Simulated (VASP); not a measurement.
**Gap, carriers and strain in TlBr**

Aim: the gap of TlBr, the masses at its band edges and their response to strain. The start is a computed cell from the Materials Project.

Method: LDA; plane waves and PAW (Tl_d, Br), in the first sound run; inputs show where later runs differ, in VASP 6.6.1.

## Step 1: The starting structure

The structure is cubic, space group Fm-3m (No. 225). Conventional cell: a = 6.684 Å, b = 6.684 Å, c = 6.684 Å, α = 90.00°, β = 90.00°, γ = 90.00°. Nearest to Tl lie 6 Br at 3.34 Å. Nearest to Br lie 6 Tl at 3.34 Å. Farther neighbours and most contacts between anions are not listed.

Coordinates:

```cif
data_structure
_symmetry_space_group_name_H-M 'Fm-3m'
_symmetry_Int_Tables_number 225
_cell_length_a 6.6841
_cell_length_b 6.6841
_cell_length_c 6.6841
_cell_angle_alpha 90.000
_cell_angle_beta 90.000
_cell_angle_gamma 90.000
_cell_volume 298.62
loop_
_atom_site_label
_atom_site_type_symbol
_atom_site_symmetry_multiplicity
_atom_site_Wyckoff_symbol
_atom_site_fract_x
_atom_site_fract_y
_atom_site_fract_z
_atom_site_occupancy
Tl1 Tl 4 a 0.00000 0.00000 0.00000 1
Br1 Br 4 b 0.50000 0.00000 0.00000 1
```

## Step 2: Relaxation of the atoms

The cell is kept as given; the atoms are relaxed first, so that no residual force shifts the band edges.

Input file INCAR:

```
SYSTEM = TlBr
PREC = Accurate
ENCUT = 400
EDIFF = 1E-06
NELM = 100
ISMEAR = 0
SIGMA = 0.02
LREAL = .FALSE.
ALGO = Normal
GGA = CA
NBANDS = 16
LORBIT = 11
LWAVE = .FALSE.
LCHARG = .FALSE.
KPAR = 4
IBRION = 2
NSW = 40
ISIF = 2
EDIFFG = -0.005
```

Input file POSCAR:

```
TlBr
1.0
    0.0000000000      3.3420420000      3.3420420000
    3.3420420000      0.0000000000      3.3420420000
    3.3420420000      3.3420420000      0.0000000000
Tl Br
1 1
Direct
    0.0000000000      0.0000000000      0.0000000000
    0.5000000000      0.5000000000      0.5000000000
```

Input file KPOINTS:

```
Automatic mesh
0
Gamma
8 8 8
0 0 0
```

Potentials, in the order of the species: Tl_d and Br (LDA family, release 64).

Launch:

```console
> mpirun -np 4 vasp_std
```

The program printed:

```text
[banner, memory and clock lines left out]
running    4 mpi-ranks, on    1 nodes
 distrk:  each k-point on    1 cores,    4 groups
 distr:  one band on    1 cores,    1 groups

 POSCAR found type information on POSCAR TlBr
 POSCAR found :  2 types and       2 ions
 LDA part: xc-table for (Slater(with rela. corr.)+CA(PZ))
 , standard interpolation
 POSCAR, INCAR and KPOINTS ok, starting setup
 FFT: planning ... GRIDC
 FFT: planning ... GRID_SOFT
 FFT: planning ... GRID
 WAVECAR not read
 entering main loop
       N       E                     dE             d eps       ncg     rms          rms(c)
DAV:   1     0.760745474470E+02    0.76075E+02   -0.84047E+03  1008   0.851E+02
DAV:   2    -0.359555993293E+01   -0.79670E+02   -0.78353E+02  1144   0.195E+02
DAV:   3    -0.665291206878E+01   -0.30574E+01   -0.30519E+01  1200   0.337E+01
DAV:   4    -0.667002719813E+01   -0.17115E-01   -0.17114E-01  1184   0.300E+00
DAV:   5    -0.667023167416E+01   -0.20448E-03   -0.20447E-03  1176   0.307E-01    0.275E+00
DAV:   6    -0.647054469187E+01    0.19969E+00   -0.40425E-01  1032   0.286E+00    0.163E+00
DAV:   7    -0.645288757728E+01    0.17657E-01   -0.94374E-02  1104   0.125E+00    0.813E-01
DAV:   8    -0.645195349893E+01    0.93408E-03   -0.11884E-02  1152   0.682E-01    0.158E-01
DAV:   9    -0.645162388488E+01    0.32961E-03   -0.16058E-03  1120   0.200E-01    0.617E-02
DAV:  10    -0.645167502002E+01   -0.51135E-04   -0.11337E-04  1136   0.578E-02    0.981E-03
DAV:  11    -0.645167720798E+01   -0.21880E-05   -0.28471E-06  1216   0.104E-02    0.820E-03
DAV:  12    -0.645167723678E+01   -0.28793E-07   -0.10303E-06   864   0.760E-03
   1 F= -.64516772E+01 E0= -.64516772E+01  d E =-.645168E+01
 curvature:   0.00 expect dE= 0.000E+00 dE for cont linesearch  0.000E+00
 trial: gam= 0.00000 g(F)=  0.377E-60 g(S)=  0.000E+00 ort = 0.000E+00 (trialstep = 0.100E+01)
 search vector abs. value=  0.100E-09
 reached required accuracy - stopping structural energy minimisation
```

Elapsed: 8.8 s, on 4 MPI ranks of AMD EPYC 7R43, shared host; peak memory 0.52 GiB.

Lines that name or quote the potential files are left out of all logs, and their timing lines are given in words.

OUTCAR, selected parts (step 2):

```text
ion  position               nearest neighbor table
   1  0.000  0.000  0.000-   2 3.34   2 3.34   2 3.34   2 3.34   2 3.34   2 3.34
   2  0.500  0.500  0.500-   1 3.34   1 3.34   1 3.34   1 3.34   1 3.34   1 3.34

  LATTYP: Found a face centered cubic cell.
 ALAT       =     6.6840840000

 Subroutine GETGRP returns: Found 48 space group operations
 (whereof 48 operations were pure point group operations)

The static configuration has the point symmetry O_h .

 Found     29 irreducible k-points:

   k-points           NKPTS =     29   k-points in BZ     NKDIM =     29   number of bands    NBANDS=     16

   dimension x,y,z NGX =    32 NGY =   32 NGZ =   32
   dimension x,y,z NGXF=    64 NGYF=   64 NGZF=   64

   ENCUT  =  400.0 eV  29.40 Ry    5.42 a.u.   7.71  7.71  7.71*2*pi/ulx,y,z

   NELECT =      20.0000    total number of electrons

 k-points in reciprocal lattice and weights: Automatic mesh
   0.00000000  0.00000000  0.00000000       0.002
   0.12500000  0.00000000  0.00000000       0.016
   0.25000000  0.00000000  0.00000000       0.016
   0.37500000  0.00000000  0.00000000       0.016
   0.50000000  0.00000000  0.00000000       0.008
   0.12500000  0.12500000  0.00000000       0.012
   0.25000000  0.12500000  0.00000000       0.047
   0.37500000  0.12500000  0.00000000       0.047
   0.50000000  0.12500000  0.00000000       0.047
[...]
-0.37500000  0.50000000  0.12500000       0.023
  -0.25000000  0.50000000  0.25000000       0.012

 average (electrostatic) potential at core
       1 -87.1000       2 -69.3827

 E-fermi :   1.2096

 k-point     1 :       0.0000    0.0000    0.0000
  band No.  band energies     occupation
    ...
      6      -8.8522      2.00000
      7      -3.1762      2.00000
      8      -0.4773      2.00000
      9      -0.4773      2.00000
     10      -0.4773      2.00000
     11       7.1463      0.00000
     12       7.1463      0.00000
     13       7.1463      0.00000
     14       9.0862      0.00000
     15       9.0862      0.00000
    ...

 k-point     2 :       0.1250    0.0000    0.0000
  band No.  band energies     occupation
    ...
      6      -8.8505      2.00000
      7      -3.3498      2.00000
      8      -0.4563      2.00000
      9      -0.4563      2.00000
     10      -0.2450      2.00000
     11       6.0768      0.00000
     12       6.6860      0.00000
     13       6.6860      0.00000
     14       8.8577      0.00000
     15       9.3727      0.00000
    ...

 k-point     3 :       0.2500    0.0000    0.0000
  band No.  band energies     occupation
    ...
      6      -8.8397      2.00000
      7      -3.6968      2.00000
      8      -0.4024      2.00000
      9      -0.4024      2.00000
     10       0.2756      2.00000
     11       4.6325      0.00000
     12       5.9062      0.00000
     13       5.9062      0.00000
     14       8.8157      0.00000
     15      10.0660      0.00000
    ...

  Total       -1.1046185     -1.1046185     -1.1046185     -0.0000000     -0.0000000      0.0000000
  in kB      -23.7059395    -23.7059395    -23.7059395     -0.0000000     -0.0000000      0.0000000
  external PRESSURE =     -23.7059395 kB  Pullay stress =       0.0000000 kB

  energy-cutoff  :      400.00
  volume of cell :       74.66
      direct lattice vectors                 reciprocal lattice vectors
     0.000000000  3.342042000  3.342042000    -0.149609131  0.149609131  0.149609131
     3.342042000  0.000000000  3.342042000     0.149609131 -0.149609131  0.149609131
     3.342042000  3.342042000  0.000000000     0.149609131  0.149609131 -0.149609131

 POSITION                                       TOTAL-FORCE (eV/Angst)
 -----------------------------------------------------------------------------------
      0.00000      0.00000      0.00000        -0.000000      0.000000      0.000000
      3.34204      3.34204      3.34204         0.000000      0.000000     -0.000000
 -----------------------------------------------------------------------------------
    total drift:                                0.000000     -0.000000     -0.000000

  FREE ENERGIE OF THE ION-ELECTRON SYSTEM (eV)
  ---------------------------------------------------
  free  energy   TOTEN  =        -6.4516772368 eV

  energy  without entropy=       -6.4516772368  energy(sigma->0) =       -6.45167724

 reached required accuracy - stopping structural energy minimisation

 total charge
# of ion       s       p       d       tot
------------------------------------------
    1        1.304   0.140   9.657  11.101
    2        1.614   3.202   0.006   4.823
--------------------------------------------------
tot          2.918   3.342   9.663  15.924

[... 3 further parts left out ...]
```

The gap is read on the k-mesh alone, so it is an upper bound where the band edges lie off the mesh. The run keeps the 48 symmetry operations of its start, so it cannot find a distortion of lower symmetry.

The forces vanish from the start, and no atom moves.

This step gave:

```yaml
scf_cycles: 12
electrons: 20
bands: 16
irreducible_k_points: 29
symmetry_operations: 48
free_energy_toten: -6.452 eV
fermi_energy: 1.210 eV
pressure: -2.371 GPa
metallic: no
valence_top_at_k: 0.5, 0, 0
conduction_bottom_at_k: 0.5, 0, 0
least_direct_gap_at_k: 0.5, 0, 0
gap_on_the_k_mesh: 1.930 eV
least_direct_gap_on_the_k_mesh: 1.930 eV
```

## Step 3: Bands on a dense mesh

A dense even mesh and a path are solved together, since either alone can miss a band edge.

Edit INCAR of step 2 so:

```diff
@@ -10,3 +10,3 @@
 GGA = CA
-NBANDS = 16
+NBANDS = 22
 LORBIT = 11
@@ -15,5 +15,2 @@
 KPAR = 4
-IBRION = 2
-NSW = 40
 ISIF = 2
-EDIFFG = -0.005
```

POSCAR is that of step 2.

Input file KPOINTS:

```
Automatic mesh
0
Gamma
10 10 10
0 0 0
```

Input file KPOINTS_OPT:

```
Line mode
24
Line-mode
Reciprocal
  0.00000000   0.00000000   0.00000000 GAMMA
  0.50000000   0.00000000   0.50000000 X

  0.50000000   0.00000000   0.50000000 X
  0.50000000   0.25000000   0.75000000 W

  0.50000000   0.25000000   0.75000000 W
  0.37500000   0.37500000   0.75000000 K

  0.37500000   0.37500000   0.75000000 K
  0.00000000   0.00000000   0.00000000 GAMMA

  0.00000000   0.00000000   0.00000000 GAMMA
  0.50000000   0.50000000   0.50000000 L

  0.50000000   0.50000000   0.50000000 L
  0.62500000   0.25000000   0.62500000 U

  0.62500000   0.25000000   0.62500000 U
  0.50000000   0.25000000   0.75000000 W

  0.50000000   0.25000000   0.75000000 W
  0.50000000   0.50000000   0.50000000 L

  0.50000000   0.50000000   0.50000000 L
  0.37500000   0.37500000   0.75000000 K

  0.62500000   0.25000000   0.62500000 U
  0.50000000   0.00000000   0.50000000 X
```

Launch:

```console
> mpirun -np 4 vasp_std
```

The program printed:

```text
[... set-up lines as in an earlier step ...]
 entering main loop
       N       E                     dE             d eps       ncg     rms          rms(c)
DAV:   1     0.842267102453E+02    0.84227E+02   -0.80311E+03  2188   0.621E+02
DAV:   2    -0.289017147327E+01   -0.87117E+02   -0.83712E+02  2468   0.166E+02
DAV:   3    -0.664262174217E+01   -0.37525E+01   -0.37360E+01  2560   0.285E+01
DAV:   4    -0.666989626920E+01   -0.27275E-01   -0.27272E-01  2330   0.290E+00
DAV:   5    -0.667023540972E+01   -0.33914E-03   -0.33914E-03  2580   0.319E-01    0.275E+00
DAV:   6    -0.647033373617E+01    0.19990E+00   -0.28626E-01  2212   0.208E+00    0.158E+00
DAV:   7    -0.645324424973E+01    0.17089E-01   -0.82950E-02  2416   0.936E-01    0.843E-01
DAV:   8    -0.645238384315E+01    0.86041E-03   -0.13776E-02  2326   0.544E-01    0.244E-01
DAV:   9    -0.645163160863E+01    0.75223E-03   -0.20314E-03  2290   0.183E-01    0.760E-02
DAV:  10    -0.645168491032E+01   -0.53302E-04   -0.17268E-04  2416   0.524E-02    0.931E-03
DAV:  11    -0.645168594267E+01   -0.10323E-05   -0.51985E-06  2460   0.924E-03    0.944E-03
DAV:  12    -0.645168621767E+01   -0.27500E-06   -0.81206E-07  2072   0.416E-03
   1 F= -.64516862E+01 E0= -.64516862E+01  d E =-.213134E-20
 Start KPOINTS_OPT (optional k-point list driver)
k-point batch [1-47\240]
       N       E                     dE             ncg
DAV:   1    -0.165157079897E+04   -0.20598E+05     2124
DAV:   2    -0.571794831260E+04   -0.40664E+04     2544
DAV:   3    -0.588171361046E+04   -0.16377E+03     2624
DAV:   4    -0.588289194226E+04   -0.11783E+01     2302
DAV:   5    -0.588290714488E+04   -0.15203E-01     2604
DAV:   6    -0.588290749040E+04   -0.34552E-03     2446
DAV:   7    -0.588290750038E+04   -0.99802E-05     2566
DAV:   8    -0.588290750065E+04   -0.26862E-06     1680
[...]
k-point batch [236-240\240]
       N       E                     dE             ncg
DAV:   1     0.218256536924E+05   -0.28651E+04      228
DAV:   2     0.214180763853E+05   -0.40758E+03      266
DAV:   3     0.214024135817E+05   -0.15663E+02      282
DAV:   4     0.214022928407E+05   -0.12074E+00      238
DAV:   5     0.214022912919E+05   -0.15488E-02      286
DAV:   6     0.214022912629E+05   -0.28943E-04      260
DAV:   7     0.214022912622E+05   -0.70680E-06      290
```

Elapsed: 55 s, on 4 MPI ranks; peak memory 0.74 GiB.

Parts of OUTCAR (step 3):

```text
The static configuration has the point symmetry O_h .

 Found     47 irreducible k-points:

   k-points           NKPTS =     47   k-points in BZ     NKDIM =     47   number of bands    NBANDS=     22

   NELECT =      20.0000    total number of electrons

 E-fermi :   1.2446

 k-point     1 :       0.0000    0.0000    0.0000
  band No.  band energies     occupation
    ...
      6      -8.8523      2.00000
      7      -3.1762      2.00000
      8      -0.4773      2.00000
      9      -0.4773      2.00000
     10      -0.4773      2.00000
     11       7.1463      0.00000
     12       7.1463      0.00000
     13       7.1463      0.00000
     14       9.0862      0.00000
     15       9.0862      0.00000
    ...

 k-point     2 :       0.1000    0.0000    0.0000
  band No.  band energies     occupation
    ...
      6      -8.8520      2.00000
      7      -3.2920      2.00000
      8      -0.4637      2.00000
      9      -0.4637      2.00000
     10      -0.3238      2.00000
     11       6.3750      0.00000
     12       6.8307      0.00000
     13       6.8307      0.00000
     14       8.9171      0.00000
     15       9.2773      0.00000
    ...

  Total       -1.1052846     -1.1052846     -1.1052846      0.0000000      0.0000000      0.0000000
  in kB      -23.7202358    -23.7202358    -23.7202358      0.0000000      0.0000000      0.0000000
  external PRESSURE =     -23.7202358 kB  Pullay stress =       0.0000000 kB

 POSITION                                       TOTAL-FORCE (eV/Angst)
 -----------------------------------------------------------------------------------
      0.00000      0.00000      0.00000        -0.000000     -0.000000     -0.000000
      3.34204      3.34204      3.34204         0.000000      0.000000      0.000000
 -----------------------------------------------------------------------------------
    total drift:                                0.000000     -0.000000     -0.000000

  FREE ENERGIE OF THE ION-ELECTRON SYSTEM (eV)
  ---------------------------------------------------
  free  energy   TOTEN  =        -6.4516862177 eV

  energy  without entropy=       -6.4516862177  energy(sigma->0) =       -6.45168622

[... 7 parts as in an earlier step ...]

[... 6 further parts left out ...]
```

Numbers from this step:

| Quantity | Value |
| --- | --- |
| bands | 22 |
| irreducible k-points | 47 |
| Fermi energy | 1.245 eV |
| pressure | -2.372 GPa |
| least gap on mesh and path | 1.930 eV |
| least direct gap on mesh and path | 1.930 eV |

The electronic bands at the labelled points (eV, zero at the valence-band top; v1 is the highest filled band, c1 the lowest empty one):

| point | v4 | v3 | v2 | v1 | c1 | c2 | c3 | c4 |
| --- | --- | --- | --- | --- | --- | --- | --- | --- |
| Γ | -4.30 | -1.60 | -1.60 | -1.60 | 6.02 | 6.02 | 6.02 | 7.96 |
| 0.52 of the way | -4.64 | -1.89 | -1.89 | -1.07 | 3.47 | 5.58 | 5.58 | 6.28 |
| X | -3.97 | -3.01 | -2.15 | -2.15 | 5.03 | 5.62 | 5.78 | 5.78 |
| 0.52 of the way | -4.27 | -2.88 | -2.29 | -1.45 | 4.62 | 4.95 | 5.01 | 7.04 |
| W | -4.45 | -2.60 | -2.60 | -0.83 | 3.70 | 4.86 | 4.86 | 8.76 |
| 0.48 of the way | -4.48 | -2.73 | -2.28 | -1.01 | 3.83 | 4.88 | 4.88 | 7.80 |
| K | -4.51 | -2.78 | -1.89 | -1.36 | 3.95 | 4.89 | 4.98 | 7.24 |
| 0.48 of the way | -4.87 | -2.00 | -1.41 | -0.51 | 2.94 | 4.33 | 4.96 | 8.56 |
| Γ | -4.30 | -1.60 | -1.60 | -1.60 | 6.02 | 6.02 | 6.02 | 7.96 |
| 0.52 of the way | -4.85 | -1.52 | -1.52 | -0.80 | 3.40 | 4.72 | 4.72 | 7.71 |
| L | -5.21 | -1.44 | -1.44 | 0.00 | 1.93 | 3.99 | 3.99 | 8.62 |
| 0.52 of the way | -4.97 | -2.09 | -1.62 | -0.64 | 2.78 | 4.36 | 4.53 | 8.45 |
| U | -4.51 | -2.78 | -1.89 | -1.36 | 3.95 | 4.89 | 4.98 | 7.24 |
| 0.48 of the way | -4.49 | -2.73 | -2.24 | -1.05 | 3.84 | 4.88 | 4.89 | 7.73 |
| W | -4.45 | -2.60 | -2.60 | -0.83 | 3.70 | 4.86 | 4.86 | 8.76 |
| 0.48 of the way | -4.89 | -2.14 | -1.86 | -0.65 | 2.93 | 4.49 | 4.61 | 8.73 |
| L | -5.21 | -1.44 | -1.44 | 0.00 | 1.93 | 3.99 | 3.99 | 8.62 |
| 0.48 of the way | -5.01 | -2.00 | -1.60 | -0.56 | 2.67 | 4.31 | 4.47 | 8.53 |
| K | -4.51 | -2.78 | -1.89 | -1.36 | 3.95 | 4.89 | 4.98 | 7.24 |
| jump to U | -4.51 | -2.78 | -1.89 | -1.36 | 3.95 | 4.89 | 4.98 | 7.24 |
| 0.48 of the way | -4.18 | -2.94 | -2.07 | -1.88 | 4.87 | 4.99 | 5.51 | 6.38 |
| X | -3.97 | -3.01 | -2.15 | -2.15 | 5.03 | 5.62 | 5.78 | 5.78 |

Of the projections kept (Tl, Br), the largest for each band there; the rest of the weight can lie on other orbitals:

| point | v4 | v3 | v2 | v1 | c1 | c2 | c3 | c4 |
| --- | --- | --- | --- | --- | --- | --- | --- | --- |
| Γ | Tl 0.89 | Br 0.97 | Br 0.97 | Br 0.97 | Tl 0.90 | Tl 0.90 | Tl 0.90 | Br 0.57 |
| X | Tl 0.98 | Br 0.88 | Br 0.93 | Br 0.93 | Br 0.61 | Tl 0.54 | Tl 0.67 | Tl 0.67 |
| W | Tl 0.87 | Br 0.90 | Br 0.90 | Br 0.78 | Tl 0.88 | Br 0.56 | Br 0.56 | Tl 0.72 |
| K | Tl 0.85 | Br 0.89 | Br 0.94 | Br 0.69 | Tl 0.60 | Br 0.59 | Tl 0.73 | Tl 0.69 |
| Γ | Tl 0.89 | Br 0.97 | Br 0.97 | Br 0.97 | Tl 0.90 | Tl 0.90 | Tl 0.90 | Br 0.57 |
| L | Tl 0.77 | Br 0.97 | Br 0.97 | Br 0.63 | Tl 0.78 | Tl 0.91 | Tl 0.91 | Br 0.58 |

The electronic bands as a text plot (rows in eV, shown from -5.2 to 7.9 only):

```
    7.7 |++         +  + +      ++ +++++      + +           ++
    7.1 |  +            +                      +              +
    6.6 |   +      +                                           +
    6.0 |++  ++++++              +++                            +
    5.5 |  ++++++++            +++ ++                          ++
    4.9 | +     +++++++++++++++++   +++      ++++++++       +++++
    4.4 |      +    +     ++++++     + +   +++       +++  ++  +
    3.8 |  ++ +      +++++              +++   ++++++   +++   +
    3.3 |    +            +   +       +      +      +       +
    2.7 |                  +++         +    +        ++    +
    2.2 |                               ++++           ++++
    1.6 |
    1.1 |
    0.5 |
    0.0 |                               ****           ***
   -0.6 |                  ****       **    *     *****   **
   -1.1 | ****      *******    **   **       *****          **
   -1.7 |******    *     ***********************     ***********
   -2.2 |     *******  **  ***              **  ** ***     *  ***
   -2.7 |       ***********                   ******        *****
   -3.3 |
   -3.8 |        **                                             *
   -4.4 |********  *******     *******         *****         ***
   -4.9 |                 *****       *********     *********
         Γ       X    W  K        Γ      L     U  W     L   K|U X
```

At this level the gap is 1.93 eV. At -2.4 GPa the cell is away from the equilibrium volume of this level: left free, it would shrink.

(Continued in part 2 of 8.)

[Lines on the potential files, build, host, timing and source positions are cut from VASP's logs without a mark.]

[Logs are printed without paths, hosts, clocks, repeated set-up lines and the standing remarks that a program may print on its own settings, such as how far it seeks lower states.]

[Hosts, paths, dates, database ids (printed as entryN), source tags and the programs' standing remarks are cut or masked in the printed files.]

[In band tables of VASP the shares of atoms and orbitals are scaled to a sum of 1 inside the atoms' spheres.]
